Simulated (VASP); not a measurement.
# MgRh (Cmmm) in VASP: a series of runs, part 2 of 2

VASP 6.6.1.

### 3 Single point, PBEsol (strain +0.1312 x Voigt [0, 0, 0, 0, 1, 0])

File INCAR:

```
PREC     = Accurate       # precision mode
ENCUT    = 520            # plane-wave cutoff, eV
EDIFF    = 1E-6           # SCF threshold, eV
ISMEAR   = 0              # smearing method
SIGMA    = 0.15           # smearing width, eV
LREAL    = False          # projectors in reciprocal space
LASPH    = True           # aspherical terms in the spheres
NELM     = 60             # most SCF steps
ALGO     = Fast           # electronic algorithm
ISIF     = 2              # what is computed and relaxed
LWAVE    = False          # write WAVECAR
LCHARG   = False          # write CHGCAR
GGA      = PS             # functional
NBANDS   = 16             # bands
```

File KPOINTS:

```
Automatic mesh
0
Gamma
  16 16 16
```

File POSCAR:

```
MgRh
1.0
    3.0992000000      0.0000000000      0.2033075200
    0.0000000000      3.0992000000      0.0000000000
    0.2033075200      0.0000000000      3.0992000000
Mg Rh
1 1
Direct
    0.0000000000      0.0000000000      0.0000000000
    0.5000000000      0.5000000000      0.5000000000
```

Potentials or basis: VASP PAW PBE potentials, release 64 (Mg, Rh_pv).

Command:

```console
cat potpaw_PBE.64/Mg/POTCAR potpaw_PBE.64/Rh_pv/POTCAR > POTCAR
mpirun -np 1 vasp_std > vasp.out
```

OUTCAR:

```text
PREC = Accurate
   ENCUT = 520
   EDIFF = 1E-6
   ISMEAR = 0
   LREAL = False
   LASPH = True
   NELM = 60
   ISIF = 2
   GGA = PS

 ion  position               nearest neighbor table
   1  0.000  0.000  0.000-   2 2.57   2 2.57   2 2.57   2 2.57   2 2.80   2 2.80   2 2.80   2 2.80

   2  0.500  0.500  0.500-   1 2.57   1 2.57   1 2.57   1 2.57   1 2.80   1 2.80   1 2.80   1 2.80

  LATTYP: Found a base centered orthorhombic cell.
 ALAT       =     4.0954104204
 B/A-ratio  =     1.1404109589
 C/A-ratio  =     0.7567495518

  Lattice vectors:

 A1 = (  -3.0992000000,   0.0000000000,  -0.2033075200)
 A2 = (   0.2033075200,   0.0000000000,   3.0992000000)
 A3 = (   0.0000000000,   3.0992000000,   0.0000000000)

Analysis of symmetry for initial positions (statically):
=====================================================================
 Subroutine PRICEL returns:
 Original cell was already a primitive cell.

 Routine SETGRP: Setting up the symmetry group for a
 base centered orthorhombic supercell.

 Subroutine GETGRP returns: Found  8 space group operations
 (whereof  8 operations were pure point group operations)
 out of a pool of  8 trial point group operations.
[... 163 lines left out ...]

 E-fermi :   6.6384     XC(G=0): -11.8298

 val. band max:        6.6310495795   @ k =   0.5000   0.3125   0.3750
 cond. band min:       6.6427298827   @ k =   0.5000   0.3750   0.5000
 fundamental gap:      0.0116803032
 Fermi energy:         6.6384355509

 k-point     1 :       0.0000    0.0000    0.0000
  band No.  band energies     occupation
      1     -38.5073      2.00000
      2     -38.4784      2.00000
      3     -38.4360      2.00000
      4      -0.3718      2.00000
      5       3.6914      2.00000
      6       3.8058      2.00000
[... 433 lines left out ...]
      3     -38.4533      2.00000
      4       1.4641      2.00000
      5       4.1041      2.00000
      6       4.3096      2.00000
[... 8 lines left out ...]
     15      22.1925      0.00000
     16      22.9962      0.00000

 [... further k-points ...]

------------------------ aborting loop because EDIFF is reached ----------------------------------------

  FORCE on cell =-STRESS in cart. coord.  units (eV):
  Direction    XX          YY          ZZ          XY          YZ          ZX
  --------------------------------------------------------------------------------------
  -------------------------------------------------------------------------------------
  Total       -0.0885402      0.2116929     -0.0885402      0.0000000      0.0000000     -1.9086652
  in kB       -4.7860261     11.4430278     -4.7860261      0.0000000      0.0000000   -103.1726279
  external PRESSURE =       0.6236585 kB  Pullay stress =       0.0000000 kB

 VOLUME and BASIS-vectors are now :
 -----------------------------------------------------------------------------
  energy-cutoff  :      520.00
  volume of cell :       29.64
      direct lattice vectors                 reciprocal lattice vectors
     3.099200000  0.000000000  0.203307520     0.324058453  0.000000000 -0.021258235
     0.000000000  3.099200000  0.000000000     0.000000000  0.322663913  0.000000000
     0.203307520  0.000000000  3.099200000    -0.021258235  0.000000000  0.324058453

 POSITION                                       TOTAL-FORCE (eV/Angst)
 -----------------------------------------------------------------------------------
      0.00000      0.00000      0.00000        -0.000000      0.000000      0.000000
      1.65125      1.54960      1.65125         0.000000      0.000000      0.000000
 -----------------------------------------------------------------------------------
    total drift:                                0.000000     -0.000000     -0.000000

  FREE ENERGIE OF THE ION-ELECTRON SYSTEM (eV)
  ---------------------------------------------------
  free  energy   TOTEN  =       -10.5113657921 eV

  energy  without entropy=      -10.4968637310  energy(sigma->0) =      -10.50411476
```

stdout:

```text
POSCAR found type information on POSCAR MgRh
 POSCAR found :  2 types and       2 ions
 scaLAPACK will be used
 -----------------------------------------------------------------------------
|                                                                             |
|                                                                             |
|     You enforced a specific xc type in the INCAR file but a different       |
|     I HOPE YOU KNOW WHAT YOU ARE DOING!                                     |
|                                                                             |
 -----------------------------------------------------------------------------

 LDA part: xc-table for (Slater+PW92), standard interpolation
 POSCAR, INCAR and KPOINTS ok, starting setup
 FFT: planning ... GRIDC
 FFT: planning ... GRID_SOFT
 FFT: planning ... GRID
 WAVECAR not read
 entering main loop
```

It took 66 s on 1 thread of Intel Xeon 6975P-C (Granite Rapids), shared host; peak memory 0.41 GiB.

Results:

* Free energy: -10.5114 eV
* Pressure: 0.1 GPa
* Band gap on the k mesh: zero (an odd number of electrons rules out a gap without spin polarisation)

Stress tensor (GPa, compression positive):
```
 -0.48   0.00 -10.32
  0.00   1.14   0.00
-10.32   0.00  -0.48
```

Levels at points of the mesh, in eV from the Fermi level:
```csv
k point,band 6,band 7,band 8,band 9,band 10,band 11,band 12,band 13
"(0.00, 0.00, 0.00)",-2.83,-0.41,-0.32,-0.01,8.32,8.46,8.55,11.62
"(0.50, 0.00, 0.00)",-2.47,-1.26,-1.13,-0.07,1.73,8.92,11.78,11.87
"(0.00, 0.50, 0.00)",-2.34,-1.46,-1.02,-0.16,1.69,9.43,11.73,12.06
"(0.50, 0.50, 0.00)",-1.12,-1.00,0.68,0.73,0.74,4.58,7.42,13.16
"(0.50, 0.00, 0.50)",-1.13,-1.05,-0.14,0.62,1.74,4.29,7.88,14.34
"(0.50, 0.50, 0.50)",-2.94,0.69,0.72,3.72,4.30,5.64,7.90,8.34
```

Caveat: the cell differs from its parent crystal (strain +0.1312 x Voigt [0, 0, 0, 0, 1, 0]); the PAW data sets were made with another functional, which shifts forces and pressure a little.

### 4 Single point, PBEsol (strain +0.1125 x Voigt [0, 0, 0, 0, 1, 0])

File INCAR:

```
PREC = Accurate ; ENCUT = 520
EDIFF = 1E-7 ; ISMEAR = 0
SIGMA = 0.15 ; LREAL = False
LASPH = True ; NELM = 60
ALGO = Fast ; ISIF = 2
LWAVE = False ; LCHARG = False
GGA = PS ; NBANDS = 16
```

KPOINTS is that of step 3.

File POSCAR:

```
MgRh
1.0
    3.0992000000      0.0000000000      0.1743300000
    0.0000000000      3.0992000000      0.0000000000
    0.1743300000      0.0000000000      3.0992000000
Mg Rh
1 1
Direct
    0.0000000000      0.0000000000      0.0000000000
    0.5000000000      0.5000000000      0.5000000000
```

Command:

```console
cat potpaw_PBE.64/Mg/POTCAR potpaw_PBE.64/Rh_pv/POTCAR > POTCAR
mpirun -np 1 vasp_std > vasp.out
```

Run time: 74 s. Hardware: 1 thread of Intel Xeon 6975P-C (Granite Rapids), shared host; peak memory 0.41 GiB.

It converged, with:

- Free energy: -10.5445 eV
- Pressure: -0.4 GPa
- Band gap on the k mesh: zero (an odd number of electrons rules out a gap without spin polarisation)

Stress tensor (GPa, compression positive):
```
-0.81  0.00 -8.83
 0.00  0.32  0.00
-8.83  0.00 -0.81
```

Levels at points of the mesh, in eV from the Fermi level:
```tsv
k point	band 6	band 7	band 8	band 9	band 10	band 11	band 12	band 13
(0.00, 0.00, 0.00)	-2.85	-0.38	-0.28	-0.03	8.32	8.41	8.50	11.58
(0.50, 0.00, 0.00)	-2.45	-1.25	-1.16	-0.06	1.72	9.00	11.77	11.84
(0.00, 0.50, 0.00)	-2.36	-1.43	-1.04	-0.13	1.70	9.38	11.71	11.99
(0.50, 0.50, 0.00)	-1.11	-1.02	0.68	0.72	0.73	4.57	7.41	13.37
(0.50, 0.00, 0.50)	-1.12	-1.05	-0.03	0.64	1.58	4.36	7.76	14.38
(0.50, 0.50, 0.50)	-2.96	0.70	0.73	3.83	4.37	5.47	7.80	8.49
```

Caveat: the cell differs from its parent crystal (strain +0.1125 x Voigt [0, 0, 0, 0, 1, 0]); the PAW data sets were made with another functional, which shifts forces and pressure a little.

### 5 Overview

```csv
cell,further INCAR settings,gap on the mesh (eV),pressure (GPa)
"a = 3.108, b = 3.099 Å, angles 90.0, 98.6, 90.0°, 2 atoms",ALGO = Fast; EDIFF = 1e-06; NBANDS = 16,none,0.7
"a = 3.106, b = 3.099 Å, angles 90.0, 82.5, 90.0°, 2 atoms",ALGO = Fast; EDIFF = 1e-06; NBANDS = 16,none,0.1
"a = 3.104, b = 3.099 Å, angles 90.0, 83.6, 90.0°, 2 atoms",ALGO = Fast; EDIFF = 1e-07; NBANDS = 16,none,-0.4
```

Alike in all rows: task single point; level PBEsol; potentials or basis VASP PAW PBE potentials, release 64 (Mg, Rh_pv); no spin polarisation; k mesh 16 × 16 × 16; cutoff (eV) 520; smearing gaussian 0.15 eV.

Caveats: the PAW data sets were made with another functional, which shifts forces and pressure a little.

Total energies depend on the potentials used, so only differences within one code and one set of settings carry meaning.
